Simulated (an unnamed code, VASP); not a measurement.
# BeS in two plane-wave programs

One calculation is typed for both programs; each brings its own data sets and cutoff. How far apart do they land?

Program: the unnamed code. Level of theory: plane waves, with VASP 6.6.1 beside it; single point at PBE and single point at r2SCAN. Results are calculated unless marked as measured.

The database entry behind the starting cell differs from later determinations by our own check (0.1 to 0.3 % short, probably kX units), so it need not match the best structure at ambient conditions.

**1. The structure**

The structure is cubic, space group F-43m (No. 216). The conventional cell has a = 4.751 Å, b = 4.751 Å, c = 4.751 Å, α = 90.00°, β = 90.00°, γ = 90.00°. S has 4 Be at 2.06 Å nearest. Be has 4 S at 2.06 Å nearest. Farther neighbours and most contacts between anions are not listed.

Structure file:

```xyz
2
Lattice="0.0000 2.3755 2.3755 2.3755 0.0000 2.3755 2.3755 2.3755 0.0000" Properties=species:S:1:pos:R:3 pbc="T T T"
S     3.5632    3.5632    3.5632
Be    0.0000    0.0000    0.0000
```

**2. VASP: single point, PBE**

A single point gives forces, pressure and levels at one fixed geometry, so differences don't come from the geometry; what else differs is listed under the comparison.

Lines of VASP's logs that name or quote its potential files are left out.

INCAR

```
SYSTEM = BeS
PREC = Accurate
ENCUT = 350
EDIFF = 1E-08
NELM = 100
ISMEAR = 0
SIGMA = 0.05
LREAL = .FALSE.
ALGO = Normal
GGA = PE
NBANDS = 10
LORBIT = 11
LWAVE = .TRUE.
LCHARG = .FALSE.
KPAR = 8
```

POSCAR

```
BeS
1.0
    0.0000000000      2.3754963136      2.3754963136
    2.3754963136      0.0000000000      2.3754963136
    2.3754963136      2.3754963136      0.0000000000
S Be
1 1
Direct
    0.7500000000      0.7500000000      0.7500000000
    0.0000000000      0.0000000000      0.0000000000
```

KPOINTS

```
Automatic mesh
0
Gamma
4 4 4
0 0 0
```

PAW data sets: S_GW and Be_GW (PBE family, release 64).

Command:

```console
$ mpirun -np 8 vasp_std
```

Numbers of over 12 decimals in the logs are rounded to 6 here.

The program printed:

```text
[banner, memory and clock lines left out]
running    8 mpi-ranks, on    1 nodes
 distrk:  each k-point on    1 cores,    8 groups
 distr:  one band on    1 cores,    1 groups

 POSCAR found type information on POSCAR S Be
 POSCAR found :  2 types and       2 ions
|                                                                             |
|           W    W    AA    RRRRR   N    N  II  N    N   GGGG   !!!           |
|           W    W   A  A   R    R  NN   N  II  NN   N  G    G  !!!           |
|           W    W  A    A  R    R  N N  N  II  N N  N  G       !!!           |
|           W WW W  AAAAAA  RRRRR   N  N N  II  N  N N  G  GGG   !            |
|           WW  WW  A    A  R   R   N   NN  II  N   NN  G    G                |
|           W    W  A    A  R    R  N    N  II  N    N   GGGG   !!!           |
|                                                                             |
|     For optimal performance we recommend to set                             |
|       NCORE = 2 up to number-of-cores-per-socket                            |
|     NCORE specifies how many cores store one orbital (NPAR=cpu/NCORE).      |
|     This setting can greatly improve the performance of VASP for DFT.       |
|     The default, NCORE=1 might be grossly inefficient on modern             |
|     multi-core architectures or massively parallel machines. Do your        |
|     Unfortunately you need to use the default for GW and RPA                |
|     calculations (for HF NCORE is supported but not extensively tested      |
|     yet).                                                                   |
|                                                                             |

 LDA part: xc-table for (Slater+PW92), standard interpolation
 POSCAR, INCAR and KPOINTS ok, starting setup
 FFT: planning ... GRIDC
 FFT: planning ... GRID_SOFT
 FFT: planning ... GRID
 WAVECAR not read
 entering main loop
       N       E                     dE             d eps       ncg     rms          rms(c)
DAV:   1     0.113432552039E+02    0.11343E+02   -0.35188E+03   160   0.561E+02
DAV:   2    -0.953971290829E+01   -0.20883E+02   -0.20453E+02   244   0.929E+01
DAV:   3    -0.100498447569E+02   -0.51013E+00   -0.50963E+00   204   0.159E+01
DAV:   4    -0.100554966824E+02   -0.56519E-02   -0.56512E-02   238   0.188E+00
DAV:   5    -0.100555411569E+02   -0.44474E-04   -0.44474E-04   200   0.144E-01    0.281E+00
DAV:   6    -0.988878606443E+01    0.16676E+00   -0.12480E-01   184   0.189E+00    0.161E+00
DAV:   7    -0.983344418519E+01    0.55342E-01   -0.13361E-01   188   0.205E+00    0.249E-01
DAV:   8    -0.983511146103E+01   -0.16673E-02   -0.59662E-03   226   0.473E-01    0.873E-02
DAV:   9    -0.983550344754E+01   -0.39199E-03   -0.62319E-04   196   0.173E-01    0.130E-02
DAV:  10    -0.983550989807E+01   -0.64505E-05   -0.35256E-05   222   0.377E-02    0.616E-03
DAV:  11    -0.983551395997E+01   -0.40619E-05   -0.70019E-06   178   0.177E-02    0.102E-03
DAV:  12    -0.983551379431E+01    0.16566E-06   -0.19213E-07   208   0.276E-03    0.317E-04
DAV:  13    -0.983551377202E+01    0.22292E-07   -0.15393E-08   174   0.956E-04    0.509E-05
DAV:  14    -0.983551376400E+01    0.80196E-08   -0.69136E-10   114   0.181E-04
   1 F= -.98355138E+01 E0= -.98355138E+01  d E =-.438574E-13
 writing wavefunctions
```

Parts of OUTCAR (step 2):

```text
ion  position               nearest neighbor table
   1  0.750  0.750  0.750-   2 2.06   2 2.06   2 2.06   2 2.06
   2  0.000  0.000  0.000-   1 2.06   1 2.06   1 2.06   1 2.06

  LATTYP: Found a face centered cubic cell.
 ALAT       =     4.7509926272

 Subroutine GETGRP returns: Found 24 space group operations
 (whereof 24 operations were pure point group operations)

The static configuration has the point symmetry T_d .

 Found      8 irreducible k-points:

   k-points           NKPTS =      8   k-points in BZ     NKDIM =      8   number of bands    NBANDS=     10

   dimension x,y,z NGX =    20 NGY =   20 NGZ =   20
   dimension x,y,z NGXF=    40 NGYF=   40 NGZF=   40

   ENCUT  =  350.0 eV  25.72 Ry    5.07 a.u.   5.12  5.12  5.12*2*pi/ulx,y,z

   NELECT =       8.0000    total number of electrons

 k-points in reciprocal lattice and weights: Automatic mesh
   0.00000000  0.00000000  0.00000000       0.016
   0.25000000  0.00000000  0.00000000       0.125
   0.50000000  0.00000000  0.00000000       0.062
   0.25000000  0.25000000  0.00000000       0.094
   0.50000000  0.25000000  0.00000000       0.375
  -0.25000000  0.25000000  0.00000000       0.188
   0.50000000  0.50000000  0.00000000       0.047
  -0.25000000  0.50000000  0.25000000       0.094

 average (electrostatic) potential at core
       1 -89.2954       2 -23.5878

 E-fermi :   4.6996

 k-point     1 :       0.0000    0.0000    0.0000
  band No.  band energies     occupation
      1      -9.6820      2.00000
      2       4.4540      2.00000
      3       4.4540      2.00000
      4       4.4540      2.00000
      5      10.0522      0.00000
      6      10.0522      0.00000
      7      10.0522      0.00000
      8      10.8685      0.00000
      9      17.2058      0.00000
    ...

 k-point     2 :       0.2500    0.0000    0.0000
  band No.  band energies     occupation
      1      -8.9544      2.00000
      2       0.9278      2.00000
      3       3.7980      2.00000
      4       3.7980      2.00000
      5      10.1626      0.00000
      6      11.0080      0.00000
      7      11.0080      0.00000
      8      14.1919      0.00000
      9      16.3121      0.00000
    ...

 k-point     3 :       0.5000    0.0000    0.0000
  band No.  band energies     occupation
      1      -7.8908      2.00000
      2      -1.7624      2.00000
      3       3.3276      2.00000
      4       3.3276      2.00000
      5      10.1285      0.00000
      6      10.9524      0.00000
      7      10.9524      0.00000
      8      15.9395      0.00000
      9      19.4385      0.00000
    ...

  Total        1.5493973      1.5493973      1.5493973      0.0000000      0.0000000      0.0000000
  in kB       92.5934567     92.5934567     92.5934567      0.0000000      0.0000000      0.0000000
  external PRESSURE =      92.5934567 kB  Pullay stress =       0.0000000 kB

  energy-cutoff  :      350.00
  volume of cell :       26.81
      direct lattice vectors                 reciprocal lattice vectors
     0.000000000  2.375496314  2.375496314    -0.210482330  0.210482330  0.210482330
     2.375496314  0.000000000  2.375496314     0.210482330 -0.210482330  0.210482330
     2.375496314  2.375496314  0.000000000     0.210482330  0.210482330 -0.210482330

 POSITION                                       TOTAL-FORCE (eV/Angst)
 -----------------------------------------------------------------------------------
      3.56324      3.56324      3.56324        -0.000000     -0.000000     -0.000000
      0.00000      0.00000      0.00000         0.000000      0.000000      0.000000
 -----------------------------------------------------------------------------------
    total drift:                               -0.000000     -0.000000      0.000000

  FREE ENERGIE OF THE ION-ELECTRON SYSTEM (eV)
  ---------------------------------------------------
  free  energy   TOTEN  =        -9.8355137640 eV

  energy  without entropy=       -9.8355137640  energy(sigma->0) =       -9.83551376

 total charge
# of ion       s       p       d       tot
------------------------------------------
    1        1.281   2.531   0.037   3.850
    2        0.394   0.707   0.019   1.120
--------------------------------------------------
tot          1.675   3.239   0.056   4.970

[... 3 further parts left out ...]
```

The run ends at a pressure of 9.26 GPa.

**3. The unnamed code: single point, PBE**

The unnamed code runs on its default PAW (the set named soft_2) files.

The same cell, functional, mesh and smearing now go to the unnamed code, which takes its cutoff from its data sets.

input.yaml

```yaml
crystal:
  lattice:
    - [0.0, 2.3754963136, 2.3754963136]
    - [2.3754963136, 0.0, 2.3754963136]
    - [2.3754963136, 2.3754963136, 0.0]
  atoms:
    - { symbol: S, position: [0.75, 0.75, 0.75] }
    - { symbol: Be, position: [0.0, 0.0, 0.0] }
hamiltonian:
  xc: pbe
  pseudopotentials: { kind: paw }
kpoints:
  mp_grid: { grid: [4, 4, 4] }
scf:
  occupations: { method: gaussian, width: 0.05 }
  n_extra_bands: 4
output:
  forces: true
  stress: true
  eigenvalues: true
  write_density: true
  write_potential: true
  elf: true
  volumetric_format: npy
```

Command:

```console
$ dft run input.yaml --threads 2 --pin off --max-ram 4608MiB --backend cpu --events-out ev --progress --plain --runs-dir out
```

The program printed:

```text
scf.n_extra_bands = 4 over 4 filled bands (N_el = 8.0): the run solves 8 bands
Engine: dft, x86_64-unknown-linux-gnu
Pseudopotentials: kind: paw
Pseudopotential: S, paw, valence charge 6, recommended cutoff 420 eV (normal), S.paw
Pseudopotential: Be, paw, valence charge 2, recommended cutoff 420 eV (normal), Be.paw
Functional definition: PBE
  parameter kappa = 0.804
  parameter beta = 0.066725
  exchange = pbe_x(kappa = kappa, mu = beta*pi^2/3)
  correlation = pbe_c(beta = beta)
Crystal: 2 atoms, lattice volume = 26.810 Å³
Basis set: ecut = 420 eV, 531 PW (Γ), exchange–correlation on 48×48×48 points (8 copies of the dense FFT grid, shifted against one another)
Bands: 8, of which v1, the nominal top of the filled ones, is band 4 counted from 1 (3 counted from 0)
Symmetry: 24 space group operations
Space group: F-43m (ITA 216), of the structure as read, at distance tolerance 3.0e-5 Å
k-points: 8 of 64 (time reversal used)
Non-local potential: S, projectors of the file, l = 0: 2, l = 1: 2, l = 2: 2
Non-local potential: Be, projectors of the file, l = 0: 2, l = 1: 2, l = 2: 1
PAW form: soft (Blöchl's): semilocal exchange-correlation on the pseudo side does not see the compensation charge
PAW one-centre angular grid: S, 110 points (default); XC on 64 Gauss nodes
PAW one-centre angular grid: Be, 110 points (default); XC on 64 Gauss nodes
Initial density: superposition of atomic densities (neutral atoms: chi_scale 0, normalization atom), corrected by the library's trained network
Initial wavefunctions: pseudopotential atomic-orbital guess
Functional: x = pbe(κ = 0.804, μ = 0.219515), c = pbe(β = 0.066725)
SCF iter   1: F=—  HF=-996.855768 eV  |F-HF|=—  |Δ(HF+E_count)|=         —  Δρ=1.55e-3  dr2=9.04e-4  ethr=1.77e-3  ⟨swp⟩=5.4  Hψ=531  notcnv=0
preconditioner: auto → none  [insulator: Δε(μ)=2.961 eV  Ē_g=13.099 eV  σ=0.050 eV  W_gap=1.00  n_scr=0 (ndim 8)  ℏωp=20.3 eV  f_vac=0.000  D(μ)=0.00/eV (n_scr^D=0)  ε∞_Penn≈3.4]
SCF iter   2: F=—  HF=-996.854941 eV  |F-HF|=—  |Δ(HF+E_count)|=   8.26e-4  Δρ=5.19e-4  dr2=4.56e-5  ethr=1.13e-5  ⟨swp⟩=2.2  Hψ=154  notcnv=0
SCF iter   3: F=—  HF=-996.854969 eV  |F-HF|=—  |Δ(HF+E_count)|=   2.71e-5  Δρ=2.35e-4  dr2=5.07e-6  ethr=5.71e-7  ⟨swp⟩=2.0  Hψ=90  notcnv=0
SCF iter   4: F=—  HF=-996.855016 eV  |F-HF|=—  |Δ(HF+E_count)|=   4.74e-5  Δρ=3.95e-5  dr2=4.74e-7  ethr=6.33e-8  ⟨swp⟩=2.1  Hψ=96  notcnv=0
iter 5 did not close the SCF: its close was put off for the readings that it lacked (scf_convergence_deferred on its scf_iter line)
SCF iter   5: F=-996.855016 eV  HF=-996.855016 eV  |F-HF|=3.16e-8  |Δ(HF+E_count)|=   1.12e-7  Δρ=1.50e-5  dr2=6.08e-8  ethr=5.93e-9  ⟨swp⟩=1.4  Hψ=72  notcnv=0
SCF iter   6: F=-996.855016 eV  HF=-996.855016 eV  |F-HF|=1.19e-9  |Δ(HF+E_count)|=   1.25e-8  Δρ=2.47e-6  dr2=1.88e-9  ethr=7.61e-10  ⟨swp⟩=5.5  Hψ=329  notcnv=0
SCF 1 converged in 6 iterations: F = -996.855016 eV  dr2 = 1.88e-9
  greatest PAW one-centre occupation: 0.850 electrons in one spin orbital (limit 2), on the S atom at site 0 (counted from 0), in its partial waves of l = 0
SCF converged after 6 iterations
Free energy (F): -996.855016 eV
Harris-Foulkes:  -996.855016 eV  (|F-HF|=1.19e-9)
Internal energy: -996.855016 eV  (E = F + TS)
E sigma→0 (E₀):  -996.855016 eV
Fermi energy:    7.573514 eV
--- Per-component energies (eV) ---
  E_band       = 5.788807
  E_kinetic    = 130.720190
  E_local      = -109.049576  (includes V_loc(G=0)·N_el)
  E_nonlocal   = 32.991765
  E_hartree    = 33.768474
  E_xc         = -118.126532
  E_vxc        = -109.900715  (∫ρ·V_xc dr)
  E_paw        = -660.070060  (= ΣΔE_a)
  E_vpaw       = -6.510043  (= ΣTr[D̂ρ^β])
  E_aug_tail   = 0.000001  (compensation charges beyond the density's cutoff)
  E_ewald      = -307.089277
  E_smearing   = -0.000000  (= −TS)
  E_closure    = -0.000000  (closes the sum)
  Σ components = -996.855016   (vs F -996.855016, Δ=0.00e0)
--- Forces (eV/Å), atoms counted from 1 ---
  atom   1  S     -0.00000000     0.00000000    -0.00000000
  atom   2  Be    -0.00000000     0.00000000     0.00000000
  max |Σ_I F_I| component: 5.18e-16 eV/Å
--- Stress (GPa, compression-positive) ---
        9.064210      -0.000000      -0.000000
        0.000000       9.064210       0.000000
       -0.000000       0.000000       9.064210
  P = ⅓ Tr σ = 9.0642 GPa (90.642 kbar)
--- Band table (eV; the first three rows and the last of 8) ---
  k-point 0: bands = ["-8.0270", "6.0994", "6.0994", "6.0994", "11.7001", "11.7001", "11.7001", "12.5204"]
  k-point 1: bands = ["-7.2999", "2.5777", "5.4443", "5.4443", "11.8094", "12.6547", "12.6547", "15.8434"]
  k-point 2: bands = ["-6.2372", "-0.1096", "4.9743", "4.9743", "11.7751", "12.5981", "12.5981", "17.5900"]
  k-point 7: bands = ["-5.5635", "1.5935", "1.8887", "2.4394", "12.5987", "14.1221", "14.7453", "15.2372"]
```

It took 0.59 s on 2 threads of Intel Xeon 6975P-C (Granite Rapids), shared host; peak memory 0.29 GiB; 0.64 s of CPU time.

The column dr2 measures how far the density is from self-consistency, as an energy; F and HF (Harris–Foulkes) agree once it is small.

The run ends at a pressure of 9.06 GPa.

**4. Side by side**

Known differences besides the PAW data sets themselves: the cutoff is 420 eV in the unnamed code and 350 eV in VASP; VASP leaves aspherical gradient terms in its spheres out (LASPH is not set), the unnamed code keeps them. Total energies have different zeros and are not compared.

The two programs side by side:

```csv
quantity,unnamed code,VASP,difference
gap on the k mesh (eV),2.948,2.945,+0.004
```

**5. Looking for the cause**

An all-electron run, which needs no data sets, serves as referee.

```csv
run,difference in gap on the k mesh (eV)
as above,0.0036
The unnamed code's all-electron LAPW method,0.0052
```

The further unnamed-code run took 1.2 s on 2 threads of Intel Xeon 6975P-C (Granite Rapids), shared host.

(Continued in part 2 of 2.)

[Lines on the potential files, build, host, timing and source positions are cut from VASP's logs without a mark.]

[Logs are printed without paths, hosts, clocks, repeated set-up lines and the standing remarks that a program may print on its own settings, such as how far it seeks lower states.]

[Hosts, paths, dates, database ids (printed as entryN), source tags and the programs' standing remarks are cut or masked in the printed files.]
